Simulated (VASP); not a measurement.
# GdPd3 with r2SCAN + rVV10 + U: from relaxation to properties, part 6 of 23

Aim: relax GdPd3 with r2SCAN + rVV10 + U, compute its properties on that cell and hold them against experiment. The start is a cell from a database of measured crystal structures.

VASP 6.6.1, plane waves and PAW; the level of theory is named at each step.

So far. Step 2 (Magnetic order: ferromagnetic): The run ends ferromagnetic with a largest moment of 6.89 μB, and the mesh shows no gap. Step 3 (Magnetic order: antiferromagnetic, q = (0, 0, 1/2)): The energy lies +4.6 meV an atom from the first pattern. The run ends antiferromagnetic with a largest moment of 6.86 μB, and the mesh shows no gap.

The database entry behind the starting cell differs from later determinations by our own check (about 0.3 % short), so it need not match the best structure at ambient conditions.

## (4) Magnetic order: antiferromagnetic, q = (1/2, 1/2, 1/2) (continued)

Level of this step: r2SCAN with rVV10, DFT+U (Gd f 5 eV), spin-polarised from an antiferromagnetic start; plane waves and PAW (Gd, Pd) (VASP).

OUTCAR, selected parts (step 4):

```text
  LATTYP: Found a face centered cubic cell.
 ALAT       =     8.1600000000

The static configuration has the point symmetry O_h .

 Found     16 irreducible k-points:

   k-points           NKPTS =     16   k-points in BZ     NKDIM =     16   number of bands    NBANDS=     63

   dimension x,y,z NGX =    56 NGY =   40 NGZ =   40
   dimension x,y,z NGXF=   112 NGYF=   80 NGZF=   80

   ENCUT  =  450.0 eV  33.07 Ry    5.75 a.u.  14.11  9.98  9.98*2*pi/ulx,y,z

   NELECT =      96.0000    total number of electrons

atom =   1  type =  1  l = 3

 onsite density matrix

spin component  1

  0.9918  0.0000 -0.0001 -0.0000  0.0000 -0.0000  0.0000
  0.0000  0.9928 -0.0000  0.0000 -0.0000  0.0000 -0.0000
 -0.0001 -0.0000  0.9918  0.0000 -0.0000 -0.0000  0.0000
 -0.0000  0.0000  0.0000  0.9917 -0.0000 -0.0000  0.0000
  0.0000 -0.0000 -0.0000 -0.0000  0.9918  0.0000  0.0001
 -0.0000  0.0000 -0.0000 -0.0000  0.0000  0.9919 -0.0000
  0.0000 -0.0000  0.0000  0.0000  0.0001 -0.0000  0.9918

spin component  2

  0.0056  0.0000 -0.0014  0.0000  0.0000  0.0000 -0.0000
  0.0000  0.0061  0.0000  0.0000 -0.0000  0.0000  0.0000
 -0.0014  0.0000  0.0063 -0.0000  0.0000 -0.0000  0.0000
  0.0000  0.0000 -0.0000  0.0045  0.0000  0.0000 -0.0000
  0.0000 -0.0000  0.0000  0.0000  0.0063 -0.0000  0.0014
  0.0000  0.0000 -0.0000  0.0000 -0.0000  0.0074  0.0000
 -0.0000  0.0000  0.0000 -0.0000  0.0014  0.0000  0.0056

 occupancies and eigenvectors

  o =  0.0045  v =  0.0000  0.0000  0.0000  0.0000  0.0000  0.0000  0.0000  0.0000  0.0000  0.0000  0.0000 -0.6124 -0.0000  0.7906      0.0000  0.0000  0.0000  0.0000  0.0000  0.0000  0.0000  0.0000  0.0000  0.0000  0.0000  0.0000  0.0000  0.0000
  o =  0.0045  v =  0.0000  0.0000  0.0000  0.0000  0.0000  0.0000  0.0000  0.7906 -0.0000  0.6124 -0.0000  0.0000  0.0000 -0.0000      0.0000  0.0000  0.0000  0.0000  0.0000  0.0000  0.0000  0.0000  0.0000  0.0000  0.0000  0.0000  0.0000  0.0000
  o =  0.0045  v =  0.0000  0.0000  0.0000  0.0000  0.0000  0.0000  0.0000  0.0000  0.0000  0.0000  1.0000  0.0000 -0.0000 -0.0000      0.0000  0.0000  0.0000  0.0000  0.0000  0.0000  0.0000  0.0000  0.0000  0.0000  0.0000  0.0000  0.0000  0.0000
  o =  0.0061  v =  0.0000  0.0000  0.0000  0.0000  0.0000  0.0000  0.0000  0.0000  1.0000 -0.0000  0.0000 -0.0000  0.0000 -0.0000      0.0000  0.0000  0.0000  0.0000  0.0000  0.0000  0.0000  0.0000  0.0000  0.0000  0.0000  0.0000  0.0000  0.0000
  o =  0.0074  v =  0.0000  0.0000  0.0000  0.0000  0.0000  0.0000  0.0000 -0.0000 -0.0000  0.0000 -0.0000 -0.7906 -0.0001 -0.6124      0.0000  0.0000  0.0000  0.0000  0.0000  0.0000  0.0000  0.0000  0.0000  0.0000  0.0000  0.0000  0.0000  0.0000
  o =  0.0074  v =  0.0000  0.0000  0.0000  0.0000  0.0000  0.0000  0.0000 -0.6124  0.0000  0.7906  0.0000  0.0000  0.0009  0.0000      0.0000  0.0000  0.0000  0.0000  0.0000  0.0000  0.0000  0.0000  0.0000  0.0000  0.0000  0.0000  0.0000  0.0000
  o =  0.0074  v =  0.0000  0.0000  0.0000  0.0000  0.0000  0.0000  0.0000 -0.0005  0.0000  0.0007 -0.0000  0.0001 -1.0000  0.0001      0.0000  0.0000  0.0000  0.0000  0.0000  0.0000  0.0000  0.0000  0.0000  0.0000  0.0000  0.0000  0.0000  0.0000
  o =  0.9917  v =  0.0000  0.0000  0.0000 -0.9995 -0.0201 -0.0000  0.0260  0.0000  0.0000  0.0000  0.0000  0.0000  0.0000  0.0000      0.0000  0.0000  0.0000  0.0000  0.0000  0.0000  0.0000  0.0000  0.0000  0.0000  0.0000  0.0000  0.0000  0.0000
  o =  0.9917  v = -0.7906  0.0000 -0.6124 -0.0000  0.0000 -0.0000  0.0000  0.0000  0.0000  0.0000  0.0000  0.0000  0.0000  0.0000      0.0000  0.0000  0.0000  0.0000  0.0000  0.0000  0.0000  0.0000  0.0000  0.0000  0.0000  0.0000  0.0000  0.0000
  o =  0.9917  v =  0.0000 -0.0000 -0.0000 -0.0329  0.6120 -0.0000 -0.7901  0.0000  0.0000  0.0000  0.0000  0.0000  0.0000  0.0000      0.0000  0.0000  0.0000  0.0000  0.0000  0.0000  0.0000  0.0000  0.0000  0.0000  0.0000  0.0000  0.0000  0.0000
  o =  0.9919  v = -0.6124 -0.0000  0.7906  0.0000 -0.0000  0.0000 -0.0000  0.0000  0.0000  0.0000  0.0000  0.0000  0.0000  0.0000      0.0000  0.0000  0.0000  0.0000  0.0000  0.0000  0.0000  0.0000  0.0000  0.0000  0.0000  0.0000  0.0000  0.0000
  o =  0.9919  v =  0.0000 -0.0000  0.0000  0.0000 -0.0002 -1.0000 -0.0001  0.0000  0.0000  0.0000  0.0000  0.0000  0.0000  0.0000      0.0000  0.0000  0.0000  0.0000  0.0000  0.0000  0.0000  0.0000  0.0000  0.0000  0.0000  0.0000  0.0000  0.0000
  o =  0.9919  v =  0.0000  0.0000 -0.0000  0.0000 -0.7906  0.0002 -0.6124  0.0000  0.0000  0.0000  0.0000  0.0000  0.0000  0.0000      0.0000  0.0000  0.0000  0.0000  0.0000  0.0000  0.0000  0.0000  0.0000  0.0000  0.0000  0.0000  0.0000  0.0000
  o =  0.9928  v =  0.0000 -1.0000 -0.0000 -0.0000 -0.0000  0.0000  0.0000  0.0000  0.0000  0.0000  0.0000  0.0000  0.0000  0.0000      0.0000  0.0000  0.0000  0.0000  0.0000  0.0000  0.0000  0.0000  0.0000  0.0000  0.0000  0.0000  0.0000  0.0000

atom =   2  type =  1  l = 3

 onsite density matrix

spin component  1

  0.0056  0.0000 -0.0014  0.0000  0.0000 -0.0000  0.0000
  0.0000  0.0061  0.0000 -0.0000 -0.0000 -0.0000  0.0000
 -0.0014  0.0000  0.0063  0.0000  0.0000  0.0000  0.0000
  0.0000 -0.0000  0.0000  0.0045 -0.0000 -0.0000 -0.0000
  0.0000 -0.0000  0.0000 -0.0000  0.0063  0.0000  0.0014
 -0.0000 -0.0000  0.0000 -0.0000  0.0000  0.0074  0.0000
[...]
o =  0.9917  v =  0.0000  0.0000  0.0000  0.0000  0.0000  0.0000  0.0000  0.0000 -0.0000 -0.0000 -0.0157 -0.6123 -0.0000  0.7905      0.0000  0.0000  0.0000  0.0000  0.0000  0.0000  0.0000  0.0000  0.0000  0.0000  0.0000  0.0000  0.0000  0.0000
  o =  0.9919  v =  0.0000  0.0000  0.0000  0.0000  0.0000  0.0000  0.0000 -0.6124 -0.0000  0.7906 -0.0000 -0.0000 -0.0000 -0.0000      0.0000  0.0000  0.0000  0.0000  0.0000  0.0000  0.0000  0.0000  0.0000  0.0000  0.0000  0.0000  0.0000  0.0000
  o =  0.9919  v =  0.0000  0.0000  0.0000  0.0000  0.0000  0.0000  0.0000  0.0000 -0.0000  0.0000  0.0000  0.6104 -0.6354  0.4728      0.0000  0.0000  0.0000  0.0000  0.0000  0.0000  0.0000  0.0000  0.0000  0.0000  0.0000  0.0000  0.0000  0.0000
  o =  0.9919  v =  0.0000  0.0000  0.0000  0.0000  0.0000  0.0000  0.0000  0.0000 -0.0000 -0.0000 -0.0000 -0.5024 -0.7722 -0.3891      0.0000  0.0000  0.0000  0.0000  0.0000  0.0000  0.0000  0.0000  0.0000  0.0000  0.0000  0.0000  0.0000  0.0000
  o =  0.9928  v =  0.0000  0.0000  0.0000  0.0000  0.0000  0.0000  0.0000  0.0000 -1.0000 -0.0000  0.0000  0.0000  0.0000  0.0000      0.0000  0.0000  0.0000  0.0000  0.0000  0.0000  0.0000  0.0000  0.0000  0.0000  0.0000  0.0000  0.0000  0.0000

 E-fermi :   7.7296

 spin component 1
 k-point     1 :       0.0000    0.0000    0.0000
  band No.  band energies     occupation
    ...
     42       7.3331      1.00847
     43       7.3331      1.00847
     44       7.6811      0.69870
     45       7.6811      0.69870
     46       7.6811      0.69867
     47       8.6112     -0.00000
     48      10.1304     -0.00000
     49      10.1304     -0.00000
     50      10.1305     -0.00000
     51      10.6365     -0.00000
    ...

 k-point     2 :       0.1667    0.0000    0.0000
  band No.  band energies     occupation
    ...
     43       7.3082      1.00557
     44       7.3082      1.00557
     45       7.3438      1.00999
     46       7.5943      0.95124
     47       7.6382      0.84550
     48       9.5040     -0.00000
     49      10.1222     -0.00000
     50      10.1222     -0.00000
     51      10.6661     -0.00000
     52      10.6661     -0.00000
    ...

 k-point     3 :       0.3333    0.0000    0.0000
  band No.  band energies     occupation
    ...
     43       6.4654      1.00000
     44       6.4654      1.00000
     45       6.5236      1.00000
     46       7.3744      1.01538
     47       7.4891      1.03538
     48       8.5110     -0.00000
     49       9.4729     -0.00000
     50      10.1120     -0.00000
     51      10.1120     -0.00000
     52      10.4194     -0.00000
    ...

 k-point     4 :       0.5000    0.0000    0.0000
  band No.  band energies     occupation
    ...
     43       6.2365      1.00000
     44       6.2925      1.00000
     45       6.2925      1.00000
     46       7.4167      1.02472
     47       7.4282      1.02736
     48       8.1453     -0.00615
     49       8.6992     -0.00000
     50      10.1234     -0.00000
     51      10.1234     -0.00000
     52      10.2684     -0.00000
    ...

  Total        2.2134888      2.2134888      2.2134888      0.0000000     -0.0000000      0.0000000
  in kB       26.1082295     26.1082295     26.1082295      0.0000000     -0.0000000      0.0000000
  external PRESSURE =      26.1082295 kB  Pullay stress =       0.0000000 kB

  energy-cutoff  :      450.00
  volume of cell :      135.83
      direct lattice vectors                 reciprocal lattice vectors
     8.160000000  0.000000000  0.000000000     0.122549020 -0.122549020 -0.122549020
     4.080000000  4.080000000  0.000000000     0.000000000  0.245098039  0.000000000
     4.080000000  0.000000000  4.080000000     0.000000000  0.000000000  0.245098039

 POSITION                                       TOTAL-FORCE (eV/Angst)
 -----------------------------------------------------------------------------------
      0.00000      0.00000      0.00000        -0.000000     -0.000000      0.000000
      4.08000      0.00000      0.00000        -0.000000      0.000000     -0.000000
      8.16000      2.04000      2.04000         0.000000      0.000000      0.000000
      4.08000      2.04000      2.04000         0.000000      0.000000     -0.000000
      2.04000      0.00000      2.04000        -0.000000     -0.000000      0.000000
      6.12000      0.00000      2.04000         0.000000     -0.000000      0.000000
      2.04000      2.04000      0.00000        -0.000000     -0.000000      0.000000
      6.12000      2.04000      0.00000        -0.000000     -0.000000      0.000000
 -----------------------------------------------------------------------------------
    total drift:                                0.000000     -0.000000      0.000000

  FREE ENERGIE OF THE ION-ELECTRON SYSTEM (eV)
  ---------------------------------------------------
  free  energy   TOTEN  =      -223.5095907072 eV

  energy  without entropy=     -223.5062268379  energy(sigma->0) =     -223.50846942

 total charge
# of ion       s       p       d       f       tot
--------------------------------------------------
    1        2.074   5.642   0.598   6.978  15.292
    2        2.074   5.642   0.598   6.978  15.292
    3        0.540   0.389   8.619   0.000   9.548
    4        0.540   0.389   8.619   0.000   9.548
    5        0.540   0.389   8.619   0.000   9.548
    6        0.540   0.389   8.619   0.000   9.548
    7        0.540   0.389   8.619   0.000   9.548
    8        0.540   0.389   8.619   0.000   9.548
--------------------------------------------------
tot          7.389  13.618  52.912  13.956  87.875

 magnetization (x)
# of ion       s       p       d       f       tot
--------------------------------------------------
    1        0.003  -0.124   0.088   6.897   6.864
    2       -0.003   0.124  -0.088  -6.897  -6.864
    3        0.000   0.000   0.000   0.000   0.000
    4        0.000   0.000   0.000   0.000   0.000
    5        0.000   0.000   0.000   0.000   0.000
    6        0.000   0.000   0.000   0.000   0.000
    7        0.000   0.000   0.000   0.000   0.000
    8        0.000   0.000   0.000   0.000   0.000
--------------------------------------------------
tot          0.000   0.000   0.000   0.000   0.000

[... 1 part as in an earlier step ...]

[... 6 further parts left out ...]
```

At this level the cell is under a pressure of 2.6 GPa, so at these settings it is away from equilibrium.

Numbers from this step:

- SCF cycles: 19
- irreducible k-points: 16
- symmetry operations: 48
- free energy (TOTEN): -223.5096 eV
- energy at zero smearing: -223.5085 eV
- Fermi energy: 7.730 eV
- pressure: 2.611 GPa

The energy lies -7.0 meV an atom from the first pattern. The run ends antiferromagnetic with a largest moment of 6.86 μB, and the mesh shows no gap.

Measured cost of this study's runs, whether or not they are used above (VASP, r2SCAN+U+rVV10, spin-polarised, GdPd3, cutoff 450 eV), all on 8 MPI ranks of Intel Xeon 6975P-C (Granite Rapids), shared host:

| run | atoms | k-mesh | runs | wall time |
| --- | --- | --- | --- | --- |
| SCF | 4 | 6×6×6 | 1 | 52 s |
| SCF | 8 | 6×6×3 | 1 | 2.7 min |
| SCF | 8 | 6×6×6 | 2 | 4.2 to 5.2 min each |
| cell relaxation | 8 | 7×7×7 | 2 | 5.6 to 14 min each |
| SCF | 8 | 7×7×7 | 8 | 2.9 to 8.9 min each |
| SCF and bands | 8 | 7×7×7 | 1 | 17 min |
| SCF and DOS | 8 | 10×10×10 | 1 | 11 min |
| finite displacements | 8 | 7×7×7 | 1 | 44 min |

(Continued in part 7 of 23.)

[Lines on the potential files, build, host, timing and source positions are cut from VASP's logs without a mark.]

[Logs are printed without paths, hosts, clocks, repeated set-up lines and the standing remarks that a program may print on its own settings, such as how far it seeks lower states.]

[Hosts, paths, dates, database ids (printed as entryN), source tags and the programs' standing remarks are cut or masked in the printed files.]

[A measured line is paired with the nearest computed mode of its activity, which favours agreement.]

[In band tables of VASP the shares of atoms and orbitals are scaled to a sum of 1 inside the atoms' spheres.]
